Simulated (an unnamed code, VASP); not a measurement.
**Cross-check of C (Graphite) between VASP and the unnamed code**

Wanted: the spread between two codes on one cell, functional and k mesh. The cell is taken from a series of VASP runs on this material, whose earlier steps may have relaxed, scaled or displaced it; both programs get it as it stands.

Calculated with the unnamed code; plane waves, with VASP 6.6.1 beside it; zone-centre phonons at r2SCAN and relaxation of cell and atoms at r2SCAN with rVV10.

## 1. Set-up

It takes space group P6_3/mmc (No. 194, hexagonal). Conventional cell: a = 2.458 Å, b = 2.458 Å, c = 7.019 Å, α = 90.00°, β = 90.00°, γ = 120.00°. Nearest to C lie 3 C at 1.42 Å. C has 3 C at 1.42 Å nearest.

## 2. The unnamed code: zone-centre phonons, r2SCAN

The unnamed code runs on its default PAW (the set named soft_2) files.

Second derivatives magnify differences that forces hide, and they need a tight electronic threshold.

Input file input.yaml:

```yaml
crystal:
  lattice:
    - [2.4579031213, 0.0, 0.0]
    - [-1.2289515606, 2.128606543, 0.0]
    - [0.0, 0.0, 7.0192456293]
  atoms:
    - { symbol: C, position: [0.6666666667, 0.3333333333, 0.75] }
    - { symbol: C, position: [0.3333333333, 0.6666666667, 0.25] }
    - { symbol: C, position: [0.0, 0.0, 0.75] }
    - { symbol: C, position: [0.0, 0.0, 0.25] }
hamiltonian:
  xc: r2scan
  pseudopotentials: { kind: paw }
kpoints:
  mp_grid: { grid: [14, 14, 6] }
scf:
  occupations: { method: gaussian, width: 0.03 }
phonons:
  method: dfpt
  qpoints: [[0, 0, 0]]
```

Launch:

```
$ dft run input.yaml --threads 4 --pin off --max-ram 9216MiB --backend cpu --events-out ev --progress --plain --runs-dir out
```

Numbers of over 12 decimals in the logs are rounded to 6 here.

The program printed:

```text
Engine: dft, x86_64-unknown-linux-gnu
Pseudopotentials: kind: paw
Pseudopotential: C, paw, valence charge 4, recommended cutoff 500 eV (meta_gga), C.paw
Functional definition: r2SCAN
  parameter k0 = 0.174
  parameter k1 = 0.065
  parameter a1 = 4.9479
  exchange = r2scan_x(k0 = k0, k1 = k1, a1 = a1)
  correlation = r2scan_c
Crystal: 4 atoms, lattice volume = 36.724 Å³
Basis set: ecut = 500 eV, 943 PW (Γ), exchange–correlation on 90×90×270 points (125 copies of the dense FFT grid, shifted against one another)
Bands: 12, of which v1, the nominal top of the filled ones, is band 8 counted from 1 (7 counted from 0)
Symmetry: 24 space group operations
k-points: 324 of 1176 (irreducible under 2 space group operations, time reversal used)
Non-local potential: C, projectors of the file, l = 0: 2, l = 1: 2, l = 2: 1
PAW form: soft (Blöchl's): semilocal exchange-correlation on the pseudo side does not see the compensation charge
PAW frozen core: C, regenerated for the run's functional (the file was generated under x = pbe(κ = 0.804, μ = 0.219515), c = pbe(β = 0.066725))
PAW one-centre angular grid: C, 302 points (default); XC on 239 of its mesh's 2573 points in the sphere
Initial density: superposition of atomic densities (neutral atoms: chi_scale 0, normalization atom), corrected by the library's trained network
Initial wavefunctions: pseudopotential atomic-orbital guess
Functional: x = r2scan, c = r2scan; τ floored in thin density (d = 2e-4 eV/Å³)
SCF iter   1: F=—  HF=-1006.599273 eV  |F-HF|=—  |Δ(HF+E_count)|=         —  Δρ=7.42e-3  dr2=5.66e-3  dr2_τ=8.20e-1  ethr=1.77e-3  ⟨swp⟩=6.4  Hψ=23139  notcnv=0
preconditioner: auto → none  [insulator: Δε(μ)=1.044 eV  Ē_g=16.597 eV  σ=0.030 eV  W_gap=1.00  n_scr=4 (ndim 8)  ℏωp=24.5 eV  f_vac=0.026  D(μ)=0.00/eV (n_scr^D=0)  ε∞_Penn≈3.2]
SCF iter   2: F=—  HF=-1006.674926 eV  |F-HF|=—  |Δ(HF+E_count)|=   7.57e-2  Δρ=4.70e-3  dr2=2.35e-3  dr2_τ=1.21e-4  ethr=3.54e-5  ⟨swp⟩=2.0  Hψ=10376  notcnv=0
SCF iter   3: F=—  HF=-1006.675267 eV  |F-HF|=—  |Δ(HF+E_count)|=   3.41e-4  Δρ=2.11e-3  dr2=8.26e-4  dr2_τ=1.02e-4  ethr=1.47e-5  ⟨swp⟩=2.0  Hψ=7592  notcnv=0
SCF iter   4: F=—  HF=-1006.675131 eV  |F-HF|=—  |Δ(HF+E_count)|=   1.36e-4  Δρ=8.65e-4  dr2=1.23e-4  dr2_τ=5.02e-6  ethr=5.17e-6  ⟨swp⟩=2.0  Hψ=6361  notcnv=0
SCF iter   5: F=—  HF=-1006.675112 eV  |F-HF|=—  |Δ(HF+E_count)|=   1.85e-5  Δρ=1.21e-4  dr2=4.55e-6  dr2_τ=7.18e-7  ethr=7.71e-7  ⟨swp⟩=2.8  Hψ=6638  notcnv=0
SCF iter   6: F=—  HF=-1006.675111 eV  |F-HF|=—  |Δ(HF+E_count)|=   1.24e-6  Δρ=1.92e-5  dr2=6.15e-8  dr2_τ=4.55e-9  ethr=2.84e-8  ⟨swp⟩=2.6  Hψ=6878  notcnv=0
SCF iter   7: F=—  HF=-1006.675111 eV  |F-HF|=—  |Δ(HF+E_count)|=   6.02e-8  Δρ=1.39e-6  dr2=4.45e-10  dr2_τ=9.65e-11  ethr=3.84e-10  ⟨swp⟩=2.5  Hψ=6344  notcnv=0
SCF iter   8: F=-1006.675111 eV  HF=-1006.675111 eV  |F-HF|=4.77e-12  |Δ(HF+E_count)|=  3.07e-10  Δρ=1.94e-7  dr2=4.35e-12  dr2_τ=6.15e-13  ethr=1.00e-12  ⟨swp⟩=5.0  Hψ=21281  notcnv=0
SCF 1 converged in 8 iterations: F = -1006.675111 eV  dr2 = 4.35e-12
  greatest PAW one-centre occupation: 0.686 electrons in one spin orbital (limit 2), on the C atom at site 3 (counted from 0), in its partial waves of l = 0
DFPT response loops at Γ: preconditioner auto → Resta (q_TF=auto, 2.375 Å⁻¹)  ε∞=7.6 (no band partly filled); β = 1.00, the filter's whole step (`scf.mixing.beta` (0.50) is not read by the response loops at its default; to damp them type it under 1.00, their step now; it binds the ground state too); Broyden in place of MSR1
SCF converged after 8 iterations
Free energy (F): -1006.675111 eV
Harris-Foulkes:  -1006.675111 eV  (|F-HF|=4.77e-12)
Internal energy: -1006.675111 eV  (E = F + TS)
E sigma→0 (E₀):  -1006.675111 eV
Fermi energy:    6.564626 eV
--- Per-component energies (eV) ---
  E_band       = -51.873566
  E_kinetic    = 363.178214
  E_local      = -658.154868  (includes V_loc(G=0)·N_el)
  E_nonlocal   = 107.725700
  E_hartree    = 204.608451
  E_xc         = -188.789102
  E_vxc        = -261.504532  (∫ρ·V_xc dr)
  E_paw        = -403.485461  (= ΣΔE_a)
  E_vpaw       = -26.977687  (= ΣTr[D̂ρ^β])
  E_aug_tail   = 0.000021  (compensation charges beyond the density's cutoff)
  E_vtau       = 14.642706  (kinetic-family band-sum trace: ∫τ·v_τ [+ j·A + Jᵃ·Aᵃ] dr)
  E_ewald      = -431.658971
  E_core_change = -0.099095  (= ΣΔE_core)
  E_smearing   = -0.000000  (= −TS)
  E_closure    = 0.000000  (closes the sum)
  Σ components = -1006.675111   (vs F -1006.675111, Δ=0.00e0)
--- Band table (eV; the first three rows and the last of 324) ---
  k-point 0: bands = [... 4 lower, 3.2746, 3.2746, 3.2865, 3.2865, 10.5556, 15.2499, 15.2499, 15.2866]
  k-point 1: bands = [... 4 lower, 3.2754, 3.2754, 3.2857, 3.2857, 10.8608, 15.2523, 15.2523, 15.2841]
  k-point 2: bands = [... 4 lower, 3.2776, 3.2776, 3.2835, 3.2835, 11.7163, 14.4591, 15.2589, 15.2589]
  k-point 323: bands = [... 4 lower, -2.7648, -2.7170, 3.1186, 4.1288, 9.2554, 9.7128, 16.3903, 18.1346]
--- Phonons (Γ-DFPT): 4 representative perturbations + reference, on 324 of 1176 k-points (Σ response iterations 26) ---
  k mesh reduced under 2 symmetry operations, with k and −k counted as one. Each operation leaves every solved perturbation unchanged. A smaller set is not considered because the functional reads the kinetic-energy density
  ASR residual: 1.046e-3 → 0.000e0 eV/Å²; symmetrization residual: 3.886e-7 eV/Å²
  ASR residual per site (eV/Å²): 1.05e-3 1.05e-3 8.73e-4 8.73e-4
  Γ frequencies (cm⁻¹): 0.00 0.00 0.00 35.39 35.39 97.17 887.75 889.69 1597.25 1597.25 1602.17 1602.17
  non-analytic LO–TO correction: not included (Born effective charges unavailable; polar crystals: no LO–TO splitting at Γ)
--- Phonons (arbitrary-q DFPT): 1 explicit q-point ---
  q = [0, 0, 0] (of the zone-centre solve; hermiticity 1.37e-8, symmetrization 2.59e-11): -0.00 0.00 0.00 35.39 35.39 97.17 887.75 889.69 1597.25 1597.25 1602.17 1602.17
  sum rule: each row above includes the acoustic sum rule's correction from the zone centre's row sums; it moved no ω² by more than (4.87 cm⁻¹)²
```

Run time: 27 s. Hardware: 4 threads of Intel Xeon 6975P-C (Granite Rapids), shared host; peak memory 1.2 GiB.

Reading the cycles: dr2 is the Hartree energy of the density residual (eV), the measure of convergence; HF is the Harris–Foulkes estimate of the energy, which meets the free energy F at convergence.

(Continued in part 2 of 3.)

[Lines on the potential files, build, host, timing and source positions are cut from VASP's logs without a mark.]

[Logs are printed without paths, hosts, clocks, repeated set-up lines and the standing remarks that a program may print on its own settings, such as how far it seeks lower states.]

[Hosts, paths, dates, database ids (printed as entryN), source tags and the programs' standing remarks are cut or masked in the printed files.]
